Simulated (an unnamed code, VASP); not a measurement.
**CaS (Oldhamite) in two plane-wave programs**

Aim: how closely do two programs agree when they are given the same cell, functional and k mesh? The cell is taken from a series of runs on this material, whose earlier steps may have relaxed, scaled, displaced or heated it; both programs get it as it stands.

Program: the unnamed code. Level of theory: plane waves, with VASP 6.6.1 beside it; PBE0. Results are calculated unless marked as measured.

## (1) Set-up

The structure is cubic, space group Fm-3m (No. 225). The conventional cell has a = 5.686 Å, b = 5.686 Å, c = 5.686 Å, α = 90.00°, β = 90.00°, γ = 90.00°. Ca has 6 S at 2.84 Å nearest. Nearest to S lie 6 Ca at 2.84 Å. Farther neighbours and most contacts between anions are not listed.

## (2) VASP: single point, PBE0

With cell and atoms fixed, the geometry can't cause a difference; cores, projectors, grids and the points listed under the comparison can.

Lines of VASP's logs that name or quote its potential files are left out.

The run reads the wave functions of an earlier VASP run, which isn't shown here.

INCAR reads:

```
SYSTEM = CaS
PREC = Accurate
ENCUT = 400
EDIFF = 1E-06
NELM = 100
ISMEAR = 0
SIGMA = 0.01
LREAL = .FALSE.
ALGO = Normal
LHFCALC = .TRUE.
AEXX = 0.25
GGA = PE
LASPH = .TRUE.
NBANDS = 14
PRECFOCK = Fast
LORBIT = 11
LWAVE = .FALSE.
LCHARG = .FALSE.
KPAR = 4
ISIF = 2
```

POSCAR reads:

```
CaS
1.0
    0.0000000000      2.8430000000      2.8430000000
    2.8430000000      0.0000000000      2.8430000000
    2.8430000000      2.8430000000      0.0000000000
Ca S
1 1
Direct
    0.0000000000      0.0000000000      0.0000000000
    0.5000000000      0.5000000000      0.5000000000
```

KPOINTS reads:

```
Automatic mesh
0
Gamma
4 4 4
0 0 0
```

PAW data sets: Ca_sv and S (PBE family, release 64).

Started as:

```console
$ mpirun -np 4 vasp_std
```

Numbers of over 12 decimals in the logs are rounded to 6 here.

The program printed:

```text
[banner, memory and clock lines left out]
running    4 mpi-ranks, on    1 nodes
 distrk:  each k-point on    1 cores,    4 groups
 distr:  one band on    1 cores,    1 groups

 POSCAR found type information on POSCAR CaS
 POSCAR found :  2 types and       2 ions
 LDA part: xc-table for (Slater+PW92), standard interpolation
 found WAVECAR, reading the header
 POSCAR, INCAR and KPOINTS ok, starting setup
 FFT: planning ... GRIDC
 FFT: planning ... GRID_SOFT
 FFT: planning ... GRID
 reading WAVECAR
 the WAVECAR file was read successfully
 initial charge from wavefunction
 entering main loop
       N       E                     dE             d eps       ncg     rms          rms(c)
DAV:   1    -0.122329505721E+02   -0.12233E+02   -0.18327E-01   254   0.378E+00    0.106E+00
DAV:   2    -0.122365429265E+02   -0.35924E-02   -0.16886E-02   260   0.114E+00    0.721E-01
DAV:   3    -0.122350172426E+02    0.15257E-02   -0.19262E-03   268   0.430E-01    0.473E-01
DAV:   4    -0.122347232796E+02    0.29396E-03   -0.59831E-04   338   0.212E-01    0.294E-01
DAV:   5    -0.122346374728E+02    0.85807E-04   -0.83607E-05   304   0.792E-02    0.164E-01
DAV:   6    -0.122346015172E+02    0.35956E-04   -0.26127E-05   286   0.343E-02    0.800E-02
DAV:   7    -0.122345894395E+02    0.12078E-04   -0.71698E-06   270   0.173E-02    0.365E-02
DAV:   8    -0.122345857078E+02    0.37317E-05   -0.20360E-06   254   0.107E-02    0.156E-02
DAV:   9    -0.122345845961E+02    0.11116E-05   -0.52784E-07   184   0.640E-03    0.739E-03
DAV:  10    -0.122345843323E+02    0.26378E-06   -0.32138E-07   148   0.498E-03
   1 F= -.12234584E+02 E0= -.12234584E+02  d E =-.149094E-37
```

OUTCAR, selected parts (step 2):

```text
ion  position               nearest neighbor table
   1  0.000  0.000  0.000-   2 2.84   2 2.84   2 2.84   2 2.84   2 2.84   2 2.84
   2  0.500  0.500  0.500-   1 2.84   1 2.84   1 2.84   1 2.84   1 2.84   1 2.84

  LATTYP: Found a face centered cubic cell.
 ALAT       =     5.6860000000

 Subroutine GETGRP returns: Found 48 space group operations
 (whereof 48 operations were pure point group operations)

The static configuration has the point symmetry O_h .

 Found      8 irreducible k-points:

   k-points           NKPTS =      8   k-points in BZ     NKDIM =     64   number of bands    NBANDS=     14

   dimension x,y,z NGX =    28 NGY =   28 NGZ =   28
   dimension x,y,z NGXF=    56 NGYF=   56 NGZF=   56

   ENCUT  =  400.0 eV  29.40 Ry    5.42 a.u.   6.56  6.56  6.56*2*pi/ulx,y,z

   NELECT =      16.0000    total number of electrons

 k-points in reciprocal lattice and weights: Automatic mesh
   0.00000000  0.00000000  0.00000000       0.016
   0.25000000  0.00000000  0.00000000       0.125
   0.50000000  0.00000000  0.00000000       0.062
   0.25000000  0.25000000  0.00000000       0.094
   0.50000000  0.25000000  0.00000000       0.375
  -0.25000000  0.25000000  0.00000000       0.188
   0.50000000  0.50000000  0.00000000       0.047
  -0.25000000  0.50000000  0.25000000       0.094

  exchange ACFDT corr.  =         0.00000000  see jH, gK, PRB 81, 115126

 average (electrostatic) potential at core
       1 -39.9502       2 -82.6455

 E-fermi :   1.8348

 k-point     1 :       0.0000    0.0000    0.0000
  band No.  band energies     occupation
    ...
      4     -19.9634      2.00000
      5     -10.8214      2.00000
      6       1.7460      2.00000
      7       1.7460      2.00000
      8       1.7460      2.00000
      9       7.6853      0.00000
     10       7.9867      0.00000
     11       7.9867      0.00000
     12       7.9867      0.00000
     13       8.6617      0.00000
    ...

 k-point     2 :       0.2500    0.0000    0.0000
  band No.  band energies     occupation
    ...
      4     -19.9693      2.00000
      5     -10.3853      2.00000
      6      -0.2507      2.00000
      7       1.0398      2.00000
      8       1.0398      2.00000
      9       7.9570      0.00000
     10       8.9122      0.00000
     11       8.9122      0.00000
     12      10.0351      0.00000
     13      10.2137      0.00000
    ...

 k-point     3 :       0.5000    0.0000    0.0000
  band No.  band energies     occupation
    ...
      4     -19.9751      2.00000
      5      -9.8913      2.00000
      6      -1.7011      2.00000
      7       0.4982      2.00000
      8       0.4982      2.00000
      9       8.6725      0.00000
     10      10.1980      0.00000
     11      10.4430      0.00000
     12      10.4430      0.00000
     13      12.5728      0.00000
    ...

  Total        0.1468374      0.1468374      0.1468374      0.0000000     -0.0000000     -0.0000000
  in kB        5.1190191      5.1190191      5.1190191      0.0000000     -0.0000000     -0.0000000
  external PRESSURE =       5.1190191 kB  Pullay stress =       0.0000000 kB

  energy-cutoff  :      400.00
  volume of cell :       45.96
      direct lattice vectors                 reciprocal lattice vectors
     0.000000000  2.843000000  2.843000000    -0.175870559  0.175870559  0.175870559
     2.843000000  0.000000000  2.843000000     0.175870559 -0.175870559  0.175870559
     2.843000000  2.843000000  0.000000000     0.175870559  0.175870559 -0.175870559

 POSITION                                       TOTAL-FORCE (eV/Angst)
 -----------------------------------------------------------------------------------
      0.00000      0.00000      0.00000         0.000000     -0.000000     -0.000000
      2.84300      2.84300      2.84300        -0.000000      0.000000      0.000000
 -----------------------------------------------------------------------------------
    total drift:                                0.000000      0.000000      0.000000

  FREE ENERGIE OF THE ION-ELECTRON SYSTEM (eV)
  ---------------------------------------------------
  free  energy   TOTEN  =       -12.2345843323 eV

  energy  without entropy=      -12.2345843323  energy(sigma->0) =      -12.23458433

 total charge
# of ion       s       p       d       tot
------------------------------------------
    1        2.029   5.863   0.205   8.098
    2        1.305   2.503   0.000   3.808
--------------------------------------------------
tot          3.334   8.366   0.205  11.906

[... 3 further parts left out ...]
```

The run ends at a pressure of 0.51 GPa.

## (3) the unnamed code: single point, PBE0

The unnamed code runs on its PAW soft_1 files.

The same cell, functional and mesh now go to the unnamed code, which takes its cutoff from its data sets.

input.yaml reads:

```yaml
crystal:
  lattice:
    - [0.0, 2.843, 2.843]
    - [2.843, 0.0, 2.843]
    - [2.843, 2.843, 0.0]
  atoms:
    - { symbol: Ca, position: [0.0, 0.0, 0.0] }
    - { symbol: S, position: [0.5, 0.5, 0.5] }
kpoints:
  mp_grid: { grid: [4, 4, 4] }
  band_path:
    path:
      - [0.0, 0.0, 0.0]
      - [0.5, 0.0, 0.5]
      - [0.625, 0.25, 0.625]
      - [0.375, 0.375, 0.75]
      - [0.5, 0.5, 0.5]
      - [0.5, 0.25, 0.75]
    npoints: 1
hamiltonian:
  xc: pbe0
  pseudopotentials: { kind: paw, paw: { folder: soft_1 } }
scf:
  occupations: { method: fixed }
  n_extra_bands: 4
output:
  eigenvalues: true
```

Started as:

```console
$ dft run input.yaml --threads 24 --pin off --max-ram 82944MiB --backend cuda --events-out ev --progress --plain --runs-dir out --devices 1 --max-vram 78GiB
```

The program printed:

```text
scf.n_extra_bands = 4 over 8 filled bands (N_el = 16.0): the run solves 12 bands
GPUs: using 1 of 1 available (devices: 1).
Engine: dft, aarch64-unknown-linux-gnu
Pseudopotentials: kind: paw
Pseudopotential: Ca, paw, valence charge 10, recommended cutoff 420 eV (normal), soft_1/Ca.paw
Pseudopotential: S, paw, valence charge 6, recommended cutoff 420 eV (normal), soft_1/S.paw
Functional definition: PBE0
  parameter a = 0.25
  parameter kappa = 0.804
  parameter beta = 0.066725
  exchange = (1 - a)*pbe_x(kappa = kappa, mu = beta*pi^2/3) + a*exact_x
  correlation = pbe_c(beta = beta)
davidson cushion auto → on  (no smearing: the cushion is to keep the highest requested band from converging to the state above it; pin scf.eigensolver.cushion to override)
device memory: the entry about to start is reckoned to put 1.8 GiB on a device that reports 182.5 GiB free (of which the cap on the GPU budget leaves the run 78.0 GiB)
GPU FFT provider: cuFFT
GPU libraries: cuBLAS 13.8.1, cuFFT 12.4.0, cuSOLVER 12.3.2
GPU matrix products: emulated (plane waves: as basis.precision tells), large ones in fixed point in workspaces of 1.00 GiB
Crystal: 2 atoms, lattice volume = 45.958 Å³
Basis set: ecut = 420 eV, 893 PW (Γ)
Bands: 12, of which v1, the nominal top of the filled ones, is band 8 counted from 1 (7 counted from 0)
Symmetry: 48 space group operations
Space group: Fm-3m (ITA 225), of the structure as read, at distance tolerance 3.6e-5 Å
k-points: 8 of 64
Non-local potential: Ca, projectors of the file, l = 0: 3, l = 1: 2, l = 2: 2
Non-local potential: S, projectors of the file, l = 0: 2, l = 1: 2, l = 2: 1
PAW form: soft (Blöchl's): semilocal exchange-correlation on the pseudo side does not see the compensation charge
PAW frozen core: Ca, regenerated for the run's functional, and the local potential with it (the file was generated under x = pbe(κ = 0.804, μ = 0.219515), c = pbe(β = 0.066725))
PAW frozen core: S, regenerated for the run's functional, and the local potential with it (the file was generated under x = pbe(κ = 0.804, μ = 0.219515), c = pbe(β = 0.066725))
PAW one-centre angular grid: Ca, 110 points (default); XC on 64 Gauss nodes
PAW one-centre angular grid: S, 110 points (default); XC on 64 Gauss nodes
Initial density: superposition of atomic densities (chi_scale 0.1, normalization cell, long waves kept (reshape's long-wave potential 0.00 eV rms))
Initial wavefunctions: pseudopotential atomic-orbital guess
GPU buffer pool allocated for 19683 grid points (all kernels)
GPU transforms: local potential and band sums: pruned to the plane-wave sphere, on 25×27×27
Functional: x = pbe(κ = 0.804, μ = 0.219515), c = pbe(β = 0.066725), warm-up for x = 0.75 pbe(κ = 0.804, μ = 0.219515) + 0.25 exact, c = pbe(β = 0.066725)
SCF iter   1: F=—  HF=-2723.490318 eV  |F-HF|=—  |Δ(HF+E_count)|=         —  Δρ=3.52e-2  dr2=7.58e-1  ethr=1.00e-1  ⟨swp⟩=7.0  Hψ=386  notcnv=0
preconditioner: auto → none  [insulator: Δε(μ)=2.128 eV  Ē_g=8.493 eV  n_scr=14 (ndim 8)  ℏωp=15.5 eV  f_vac=0.000]
SCF iter   2: F=—  HF=-2723.247924 eV  |F-HF|=—  |Δ(HF+E_count)|=   2.42e-1  Δρ=1.30e-2  dr2=1.01e-1  ethr=4.74e-3  ⟨swp⟩=4.4  Hψ=308  notcnv=0
SCF iter   3: F=—  HF=-2723.244706 eV  |F-HF|=—  |Δ(HF+E_count)|=   3.22e-3  Δρ=6.26e-3  dr2=1.34e-2  ethr=6.31e-4  ⟨swp⟩=3.5  Hψ=261  notcnv=0  defer=2
iter 4 solved again at ethr=5.87e-6 eV; its pass at ethr=8.40e-5 eV (dr2=9.39e-4 eV) is discarded
SCF iter   4: F=—  HF=-2723.249616 eV  |F-HF|=—  |Δ(HF+E_count)|=   4.91e-3  Δρ=1.61e-3  dr2=9.49e-4  ethr=5.87e-6  ⟨swp⟩=4.1  Hψ=521  notcnv=0  defer=3
SCF iter   5: F=-2723.250200 eV  HF=-2723.250197 eV  |F-HF|=3.37e-6  |Δ(HF+E_count)|=   5.81e-4  Δρ=1.17e-4  dr2=5.58e-6  ethr=5.87e-6  ⟨swp⟩=3.8  Hψ=285  notcnv=0  defer=2
SCF 1 stopped early in 5 iterations: F = -2723.250200 eV  dr2 = 5.58e-6
  greatest PAW one-centre occupation: 0.995 electrons in one spin orbital (limit 2), on the Ca atom at site 0 (counted from 0), in its partial waves of l = 0
device memory: the entry about to start is reckoned to put 2.5 GiB on a device that reports 182.4 GiB free (of which the cap on the GPU budget leaves the run 78.0 GiB)
GPU FFT provider: cuFFT
GPU libraries: cuBLAS 13.8.1, cuFFT 12.4.0, cuSOLVER 12.3.2
GPU matrix products: emulated (plane waves: as basis.precision tells), large ones in fixed point in workspaces of 1.00 GiB
Initial density: handed on by an earlier stage of this run
Initial wavefunctions: those handed on with the density
GPU buffer pool allocated for 19683 grid points (all kernels)
GPU transforms: local potential and band sums: pruned to the plane-wave sphere, on 25×27×27
Functional: x = 0.75 pbe(κ = 0.804, μ = 0.219515) + 0.25 exact, c = pbe(β = 0.066725)
Exchange kernel: α = 0.2500, full range, Wigner–Seitz truncation, v(0) = 7116.5991 eV·Å³, q-mesh 4×4×4, nearest image of the exchange supercell L = 16.08 Å, pair-density grid 15×15×15, without the augmentation charges, whose exchange is taken in its separable form by FFT convolution over the k-point mesh (sized by the pseudopotential files, 24×24×24 at the most), smooth part of the exact exchange by density-matrix convolution in up to 853.9 MiB of GPU memory as planned if the GPU has room (build and FFT work areas not counted)
Frozen-core exchange: fock
SCF iter   1: F=—  HF=-2725.236073 eV  |F-HF|=—  |Δ(HF+E_count)|=         —  Δρ=3.65e-3  dr2=1.12e-2  ethr=3.49e-7  ⟨swp⟩=10.1  Hψ=640  notcnv=0
preconditioner: auto → none  [insulator: Δε(μ)=4.168 eV  Ē_g=12.002 eV  n_scr=14 (ndim 8)  ℏωp=15.5 eV  f_vac=0.000]
SCF iter   2: F=—  HF=-2725.231337 eV  |F-HF|=—  |Δ(HF+E_count)|=   4.74e-3  Δρ=1.43e-3  dr2=1.53e-3  ethr=3.49e-7  ⟨swp⟩=6.8  Hψ=457  notcnv=0  defer=11
SCF iter   3: F=—  HF=-2725.237989 eV  |F-HF|=—  |Δ(HF+E_count)|=   6.65e-3  Δρ=3.87e-4  dr2=1.25e-4  ethr=3.49e-7  ⟨swp⟩=5.5  Hψ=416  notcnv=0  defer=2
SCF iter   4: F=—  HF=-2725.237956 eV  |F-HF|=—  |Δ(HF+E_count)|=   3.35e-5  Δρ=7.40e-5  dr2=1.80e-5  ethr=3.49e-7  ⟨swp⟩=4.2  Hψ=297  notcnv=0
SCF iter   5: F=-2725.238133 eV  HF=-2725.238136 eV  |F-HF|=2.61e-6  |Δ(HF+E_count)|=   1.80e-4  Δρ=7.64e-5  dr2=3.95e-6  ethr=1.71e-8  ⟨swp⟩=5.5  Hψ=397  notcnv=0
SCF 2 stopped early in 5 iterations: F = -2725.238133 eV  dr2 = 3.95e-6
  greatest PAW one-centre occupation: 0.996 electrons in one spin orbital (limit 2), on the Ca atom at site 0 (counted from 0), in its partial waves of l = 0
hybrid outer 1: dexx = +8.724e-3 eV, tail = 2.61e-5 eV
GPU FFT provider: cuFFT
GPU libraries: cuBLAS 13.8.1, cuFFT 12.4.0, cuSOLVER 12.3.2
GPU matrix products: emulated (plane waves: as basis.precision tells), large ones in fixed point in workspaces of 1.00 GiB
GPU buffer pool allocated for 19683 grid points (all kernels)
GPU transforms: local potential and band sums: pruned to the plane-wave sphere, on 25×27×27
Exchange kernel: α = 0.2500, full range, Wigner–Seitz truncation, v(0) = 7116.5991 eV·Å³, q-mesh 4×4×4, nearest image of the exchange supercell L = 16.08 Å, pair-density grid 15×15×15, without the augmentation charges, whose exchange is taken in its separable form by FFT convolution over the k-point mesh (sized by the pseudopotential files, 24×24×24 at the most), smooth part of the exact exchange by density-matrix convolution in up to 853.9 MiB of GPU memory as planned if the GPU has room (build and FFT work areas not counted)
Frozen-core exchange: fock
SCF iter   1: F=—  HF=-2725.238228 eV  |F-HF|=—  |Δ(HF+E_count)|=         —  Δρ=4.97e-5  dr2=2.31e-6  ethr=8.17e-7  ⟨swp⟩=3.4  Hψ=258  notcnv=0
preconditioner: auto → none  [insulator: Δε(μ)=4.109 eV  Ē_g=11.877 eV  n_scr=14 (ndim 8)  ℏωp=15.5 eV  f_vac=0.000]
iter 2 solved again at ethr=9.70e-11 eV; its pass at ethr=1.06e-8 eV (dr2=1.55e-8 eV) is discarded
SCF iter   2: F=-2725.238228 eV  HF=-2725.238228 eV  |F-HF|=3.69e-9  |Δ(HF+E_count)|=   6.48e-7  Δρ=9.66e-6  dr2=7.24e-8  ethr=9.70e-11  ⟨swp⟩=3.6  Hψ=584  notcnv=0
SCF 3 converged in 2 iterations: F = -2725.238228 eV  dr2 = 7.24e-8
hybrid outer 2: dexx = +3.839e-7 eV, tail = 1.54e-7 eV, Δε = 4.12e-3 eV (about 4.53e-4 eV left of the loop's levels)
the search or the solves at the SCF's close seem to have found levels that the self-consistency loop had missed (the run counts 1). By its estimate they hold under 1e-12 electrons; where the run keeps them, the occupations were computed again with them
device memory: the entry about to start is reckoned to put 0.3 GiB on a device that reports 178.6 GiB free (of which the cap on the GPU budget leaves the run 78.0 GiB)
NSCF: frozen V_eff on 6 k-points
hybrid SCF converged: 2 outer / 7 inner (+5 warm-up), last move |dexx| = 3.84e-7 eV, tail = 1.54e-7 eV
Stability not checked: this state was not tested for a lower state beside it, because the functional holds exact exchange (a hybrid, or Hartree-Fock), whose exchange loop this test does not read (fock_operator; see scf.lower_state_search)
Free energy (F): -2725.238228 eV
Frozen-core exchange: fock
Harris-Foulkes:  -2725.238228 eV  (|F-HF|=3.69e-9)
Internal energy: -2725.238228 eV  (E = F + TS)
E sigma→0 (E₀):  -2725.238228 eV
Fermi energy:    5.038516 eV
--- Per-component energies (eV) ---
  E_band       = -168.301281
  E_kinetic    = 361.213338
  E_local      = -826.877906  (includes V_loc(G=0)·N_el)
  E_nonlocal   = 123.603843
  E_hartree    = 266.472670
  E_xc         = -168.437021
  E_vxc        = -188.155265  (∫ρ·V_xc dr)
  E_exx        = -46.806963  (= α·E_x^exact, valence–valence)
  E_paw        = -1479.039291  (= ΣΔE_a)
  E_vpaw       = -77.416851  (= ΣTr[D̂ρ^β])
  E_aug_tail   = -0.000004  (compensation charges beyond the density's cutoff)
  E_ewald      = -955.134092
  E_core_change = -0.232802  (= ΣΔE_core)
  E_smearing   = -0.000000  (= −TS)
  E_closure    = -0.000000  (closes the sum)
  Σ components = -2725.238228   (vs F -2725.238228, Δ=0.00e0)
--- Band table (eV; the first three rows and the last of 8) ---
  k-point 0: bands = [... 4 lower, -7.5349, 5.0385, 5.0385, 5.0385, 10.9521, 11.2507, 11.2507, 11.2507]
  k-point 1: bands = [... 4 lower, -7.1022, 3.0351, 4.3299, 4.3299, 11.2213, 12.1733, 12.1733, 13.3064]
  k-point 2: bands = [... 4 lower, -6.6109, 1.5802, 3.7849, 3.7849, 11.9354, 13.4593, 13.6986, 13.6986]
  k-point 7: bands = [... 4 lower, -6.6882, 3.0270, 3.0270, 3.3250, 11.9241, 11.9241, 13.1489, 13.8951]
```

Elapsed: 2.9 s, on 1 × NVIDIA GB200 (shared by up to 2 runs) with 24 threads of Arm Neoverse V2, shared host; peak memory 1 GiB.

In the SCF lines HF is the Harris–Foulkes energy and dr2 the Hartree energy of the density residual, in eV; the loop may stop once dr2 is under the threshold and the program's other checks hold. Hψ counts applications of the Hamiltonian.

## (4) Comparison

Known differences besides the potentials themselves: exact exchange at q = 0 is treated differently, which shows on coarse meshes; VASP keeps PBE cores, the unnamed code makes them for the functional; fixed occupations in the unnamed code, narrow Gaussian smearing in VASP; the cutoff is 420 eV in the unnamed code and 400 eV in VASP; VASP takes a coarser grid for exact exchange (PRECFOCK = Fast). Total energies have different zeros and are not compared.

The two programs side by side:

```tsv
quantity	unnamed code	VASP	difference
gap on the k mesh (eV)	4.107	4.132	-0.025
```

A gap on the mesh is an upper bound, since the band edges may lie between its points.

## (5) Outcome

| Property | Result |
| --- | --- |
| difference in gap on the k mesh (single point, PBE0) | -0.025 eV |

The difference in gap on the k mesh is -0.025 eV (single point, PBE0), within the 0.08 eV picked in this series as the mark of a large difference. Such differences can come from data sets, numerical settings and the points named under the comparisons, not from the functional's error against experiment.

[Lines on the potential files, build, host, timing and source positions are cut from VASP's logs without a mark.]

[Logs are printed without paths, hosts, clocks, repeated set-up lines and the standing remarks that a program may print on its own settings, such as how far it seeks lower states.]

[Hosts, paths, dates, database ids (printed as entryN), source tags and the programs' standing remarks are cut or masked in the printed files.]

[VASP runs that did not converge can be left out without a line of their own.]
